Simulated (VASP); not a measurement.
# VPt (R-3m) in VASP: single point with PBE

Aim: the single point of VPt with PBE.

Everything below comes from runs of VASP 6.6.1. Logs are shortened: lines on timing, memory, paths and dates and some standing lists are left out, and cuts for length are marked.

## (1) Starting point

It takes space group R-3m (No. 166, trigonal). The conventional cell has a = 2.744 Å, b = 2.744 Å, c = 13.393 Å, α = 90.00°, β = 90.00°, γ = 120.00°. Around V (site symmetry -3m) lie 6 Pt at 2.74 Å and 6 V at 2.74 Å. Pt (site symmetry -3m) has 6 V at 2.74 Å and 6 Pt at 2.74 Å as nearest neighbours.

The cell comes from a database or a generator and needn't be the stable form of this composition.

## (2) Single point, PBE

INCAR reads:

```
SYSTEM = VPt
ALGO     = Fast           ! electronic algorithm
EDIFF    = 1E-6           ! SCF threshold, eV
ENCUT    = 520            ! plane-wave cutoff, eV
GGA      = PE             ! functional
ISIF     = 2              ! what is computed and relaxed
ISMEAR   = 0              ! smearing method
LASPH    = .TRUE.         ! aspherical terms in the spheres
LCHARG   = .TRUE.         ! write CHGCAR
LELF     = .TRUE.         ! ELF
LREAL    = .FALSE.        ! projectors in reciprocal space
LVHAR    = .TRUE.       
LWAVE    = .FALSE.        ! write WAVECAR
NBANDS   = 18             ! bands
NELM     = 100            ! most SCF steps
PREC     = Accurate       ! precision mode
SIGMA    = 0.15           ! smearing width, eV
```

KPOINTS reads:

```
k-points
0
G
  21 21 21
  0 0 0
```

POSCAR reads:

```
VPt
1.0
    1.3717760078      0.7919952474      4.4644864631
   -1.3717760078      0.7919952474      4.4644864631
    0.0000000000     -1.5839904947      4.4644864631
V Pt
1 1
Direct
    0.5000000000      0.5000000000      0.5000000000
    0.0000000000      0.0000000000      0.0000000000
```

Potentials or basis: VASP PAW PBE potentials, release 64 (V_sv, Pt).

The run is started by

```
$ cat potpaw_PBE.64/V_sv/POTCAR potpaw_PBE.64/Pt/POTCAR > POTCAR
$ mpirun -np 1 vasp_std > vasp.out
```

OUTCAR:

```text
SYSTEM = VPt
   EDIFF = 1E-6
   ENCUT = 520
   GGA = PE
   ISIF = 2
   ISMEAR = 0
   LASPH = .TRUE.
   LREAL = .FALSE.
   NELM = 100
   PREC = Accurate

 ion  position               nearest neighbor table
   1  0.500  0.500  0.500-   2 2.74   2 2.74   2 2.74   2 2.74   2 2.74   2 2.74
   2  0.000  0.000  0.000-   1 2.74   1 2.74   1 2.74   1 2.74   1 2.74   1 2.74

  LATTYP: Found a trigonal (rhomboedric) cell.
 ALAT       =     4.7371579314
 COS(alpha) =     0.8322893378

  Lattice vectors:

 A1 = (   1.3717760078,   0.7919952474,   4.4644864631)
 A2 = (  -1.3717760078,   0.7919952474,   4.4644864631)
 A3 = (   0.0000000000,  -1.5839904947,   4.4644864631)

Analysis of symmetry for initial positions (statically):
=====================================================================
 Subroutine PRICEL returns:
 Original cell was already a primitive cell.

 Routine SETGRP: Setting up the symmetry group for a
 trigonal (rhombohedral) supercell.

 Subroutine GETGRP returns: Found 12 space group operations
 (whereof 12 operations were pure point group operations)
 out of a pool of 12 trial point group operations.

The static configuration has the point symmetry D_3d.

Analysis of symmetry for dynamics (positions and initial velocities):
=====================================================================
 Subroutine PRICEL returns:
 Original cell was already a primitive cell.

 Routine SETGRP: Setting up the symmetry group for a
 trigonal (rhombohedral) supercell.

 Subroutine GETGRP returns: Found 12 space group operations
 (whereof 12 operations were pure point group operations)
 out of a pool of 12 trial point group operations.

The dynamic configuration has the point symmetry D_3d.

 Subroutine INISYM returns: Found 12 space group operations
 (whereof 12 operations are pure point group operations),
 and found     1 'primitive' translations

----------------------------------------------------------------------------------------

                                     Primitive cell

  volume of cell :      29.1024

  direct lattice vectors                    reciprocal lattice vectors
     1.371776008  0.791995247  4.464486463     0.364490994  0.210438973  0.074663309
    -1.371776008  0.791995247  4.464486463    -0.364490994  0.210438973  0.074663309
     0.000000000 -1.583990495  4.464486463     0.000000000 -0.420877946  0.074663309

  length of vectors
     4.737157931  4.737157931  4.737157931     0.427449243  0.427449243  0.427449243

  position of ions in fractional coordinates (direct lattice)
     0.500000000  0.500000000  0.500000000
     0.000000000  0.000000000  0.000000000

  ion indices of the primitive-cell ions
   primitive index   ion index
                 1           1
                 2           2

----------------------------------------------------------------------------------------

 KPOINTS: k-points

Automatic generation of k-mesh.
 Grid dimensions read from file:
 generate k-points for:   21   21   21

 Generating k-lattice:

  Cartesian coordinates                     Fractional coordinates (reciprocal lattice)
     0.017356714  0.010020903  0.003555396     0.047619048  0.000000000  0.000000000
    -0.017356714  0.010020903  0.003555396     0.000000000  0.047619048  0.000000000
     0.000000000 -0.020041807  0.003555396    -0.000000000 -0.000000000  0.047619048

  Length of vectors
     0.020354726  0.020354726  0.020354726

  Shift w.r.t. Gamma in fractional coordinates (k-lattice)
     0.000000000  0.000000000  0.000000000

 Subroutine IBZKPT returns following result:
 ===========================================

 Found    891 irreducible k-points:

 Following reciprocal coordinates:
            Coordinates               Weight
  0.000000  0.000000  0.000000      1.000000
  0.047619  0.000000  0.000000      6.000000
  0.095238  0.000000  0.000000      6.000000
  0.142857  0.000000  0.000000      6.000000
  0.190476  0.000000  0.000000      6.000000
  0.238095  0.000000  0.000000      6.000000
[... 16 lines left out ...]
 -0.428571  0.047619 -0.000000     12.000000
 -0.380952  0.047619 -0.000000     12.000000
 [... further k-points ...]
   k-points           NKPTS =    891   k-points in BZ     NKDIM =    891   number of bands    NBANDS=     18
   number of dos      NEDOS =    301   number of ions     NIONS =      2
   total plane-waves  NPLWV =  46656
   dimension x,y,z NGX =    36 NGY =   36 NGZ =   36
   dimension x,y,z NGXF=    72 NGYF=   72 NGZF=   72
   ions per type =               1   1
   NGX,Y,Z   is equivalent  to a cutoff of  12.63, 12.63, 12.63 a.u.
   NGXF,Y,Z  is equivalent  to a cutoff of  25.27, 25.27, 25.27 a.u.
 SYSTEM =  VPt
   PREC   = accura    normal or accurate (medium, high low for compatibility)
   ISTART =      0    job   : 0-new  1-cont  2-samecut
   ICHARG =      2    charge: 1-file 2-atom 10-const
   ISPIN  =      1    spin polarized calculation?
   LNONCOLLINEAR =      F non collinear calculations
   LSORBIT =      F    spin-orbit coupling
   LASPH  =      T    aspherical Exc in radial PAW
   ENCUT  =  520.0 eV  38.22 Ry    6.18 a.u.   8.81  8.81  8.81*2*pi/ulx,y,z
   NELM   =    100;   NELMIN=  2; NELMDL= -5     # of ELM steps
   EDIFF  = 0.1E-05   stopping-criterion for ELM
   LREAL  =      F    real-space projection
   EDIFFG = 0.1E-04   stopping-criterion for IOM
   NSW    =      0    number of steps for IOM
   IBRION =     -1    ionic relax: 0-MD 1-quasi-New 2-CG
   NFREE  =      0    steps in history (QN), initial steepest desc. (CG)
   ISIF   =      2    stress and relaxation
   ISYM   =      2    0-nonsym 1-usesym 2-fastsym
   POTIM  = 0.5000    time-step for ionic-motion
   TEBEG  =    0.0;   TEEND  =   0.0 temperature during run
   PSTRESS=    0.0 pullay stress
   NELECT =      23.0000    total number of electrons
   NUPDOWN=      -1.0000    fix difference up-down
   EMIN   =  10.00;   EMAX   =-10.00  energy-range for DOS
   EFERMI =   0.00;   METHOD = LEGACY
   ISMEAR =     0;   SIGMA  =   0.15  broadening in eV -4-tet -1-fermi 0-gaus
   EFERMI_NEDOS =   21; number of points for ismear=-14 and -15
   IALGO  =     68    algorithm
   IMIX   =      4    mixing-type and parameters
     AMIX     =   0.40;   BMIX     =  1.00
     AMIX_MAG =   1.60;   BMIX_MAG =  1.00
  volume/ion in A,a.u.               =      14.55        98.20
  Fermi-wavevector in a.u.,A,eV,Ry     =   1.513589  2.860268 31.170285  2.290951
  Thomas-Fermi vector in A             =   2.623360
   LORBIT       =      0    0 simple, 1 ext, 2 COOP (PROOUT), +10 PAW based schemes
   GGA     = PE    functional components
   LHFCALC =     F    Hartree Fock is set to
   AEXX    =    0.0000 exact exchange contribution
   IVDW    =     0    specifies the selected vdW correction
   LEPSILON=     F    determine dielectric tensor
   LRPA    =     F    only Hartree local field effects (RPA)
 non-spin polarized calculation
 RMM-DIIS sequential band-by-band and
 Gauss-broadening in eV      SIGMA  =   0.15
  energy-cutoff  :      520.00
  volume of cell :       29.10
 maximum number of plane-waves:       795
   NGX = 17   NGY = 17   NGZ = 17

 number of electron      23.0000002 magnetization

 Free energy of the ion-electron system (eV)
  ---------------------------------------------------
  ext. energy  EPLUGINS =         0.00000000
  ---------------------------------------------------
  free energy    TOTEN  =       -15.72876420 eV

  energy without entropy =      -15.70893097  energy(sigma->0) =      -15.71884758

 E-fermi :  10.7044     XC(G=0): -13.1044

 val. band max:       10.7039089584   @ k =   0.4286   0.2381   0.2381
 cond. band min:      10.7077649854   @ k =  -0.3333   0.4762   0.0952
 fundamental gap:      0.0038560270
 Fermi energy:        10.7043729020

 k-point     1 :       0.0000    0.0000    0.0000
  band No.  band energies     occupation
      1     -53.5918      2.00000
      2     -27.5547      2.00000
      3     -27.0634      2.00000
      4     -27.0634      2.00000
      5       1.3387      2.00000
      6       4.5737      2.00000
[... 10 lines left out ...]
     17      18.0993      0.00000
     18      25.3247      0.00000

 k-point     2 :       0.0476    0.0000    0.0000
  band No.  band energies     occupation
      1     -53.5899      2.00000
      2     -27.5531      2.00000
      3     -27.0754      2.00000
      4     -27.0661      2.00000
      5       1.4263      2.00000
      6       4.6274      2.00000
[... 10 lines left out ...]
     17      18.0945      0.00000
     18      25.4521      0.00000

 k-point     3 :       0.0952    0.0000    0.0000
  band No.  band energies     occupation
      1     -53.5842      2.00000
      2     -27.5484      2.00000
      3     -27.1102      2.00000
      4     -27.0741      2.00000
      5       1.6842      2.00000
      6       4.7827      2.00000
[... 10 lines left out ...]
     17      18.0927      0.00000
     18      25.7727      0.00000

 k-point     4 :       0.1429    0.0000    0.0000
  band No.  band energies     occupation
      1     -53.5753      2.00000
      2     -27.5411      2.00000
      3     -27.1646      2.00000
      4     -27.0866      2.00000
      5       2.0963      2.00000
      6       5.0188      2.00000
[... 375 lines left out ...]
      4     -27.1936      2.00000
      5       4.0503      2.00000
      6       5.3085      2.00000
[... 10 lines left out ...]
     17      18.9065      0.00000
     18      19.7094      0.00000

 k-point    23 :      -0.4286    0.0476   -0.0000
  band No.  band energies     occupation
      1     -53.5052      2.00000
      2     -27.5747      2.00000
      3     -27.4833      2.00000
      4     -27.1908      2.00000
      5       4.0635      2.00000
      6       5.3491      2.00000
[... 10 lines left out ...]
     17      18.4185      0.00000
     18      20.2520      0.00000

 k-point    24 :      -0.3810    0.0476   -0.0000
  band No.  band energies     occupation
      1     -53.5109      2.00000
      2     -27.5423      2.00000
      3     -27.4879      2.00000
      4     -27.1825      2.00000
      5       4.0998      2.00000
      6       5.4621      2.00000
[... 10 lines left out ...]
     17      17.7472      0.00000
     18      20.9634      0.00000

 [... further k-points ...]

------------------------ aborting loop because EDIFF is reached ----------------------------------------

  FORCE on cell =-STRESS in cart. coord.  units (eV):
  Direction    XX          YY          ZZ          XY          YZ          ZX
  --------------------------------------------------------------------------------------
  -------------------------------------------------------------------------------------
  Total       -0.2331781     -0.2331781     -0.0260825      0.0000000     -0.0000000      0.0000000
  in kB      -12.8371871    -12.8371871     -1.4359242      0.0000000     -0.0000000      0.0000000
  external PRESSURE =      -9.0367661 kB  Pullay stress =       0.0000000 kB

 VOLUME and BASIS-vectors are now :
 -----------------------------------------------------------------------------
  energy-cutoff  :      520.00
  volume of cell :       29.10
      direct lattice vectors                 reciprocal lattice vectors
     1.371776008  0.791995247  4.464486463     0.364490994  0.210438973  0.074663309
    -1.371776008  0.791995247  4.464486463    -0.364490994  0.210438973  0.074663309
     0.000000000 -1.583990495  4.464486463     0.000000000 -0.420877946  0.074663309

 POSITION                                       TOTAL-FORCE (eV/Angst)
 -----------------------------------------------------------------------------------
      0.00000      0.00000      6.69673         0.000000      0.000000      0.000000
      0.00000      0.00000      0.00000        -0.000000     -0.000000     -0.000000
 -----------------------------------------------------------------------------------
    total drift:                                0.000000     -0.000000      0.000000

  FREE ENERGIE OF THE ION-ELECTRON SYSTEM (eV)
  ---------------------------------------------------
  free  energy   TOTEN  =       -15.7287642002 eV

  energy  without entropy=      -15.7089309675  energy(sigma->0) =      -15.71884758
```

Run time: 11 min. Hardware: 1 thread of AMD EPYC 9R45 (Zen 5), shared host; peak memory 0.59 GiB.

Results:

```yaml
Free_energy: -15.7288 eV
Pressure: -0.9 GPa
Band_gap_on_the_k_mesh: none (metal or under the smearing width)
```

The run has no spin-orbit coupling, so splittings on Pt are missing.
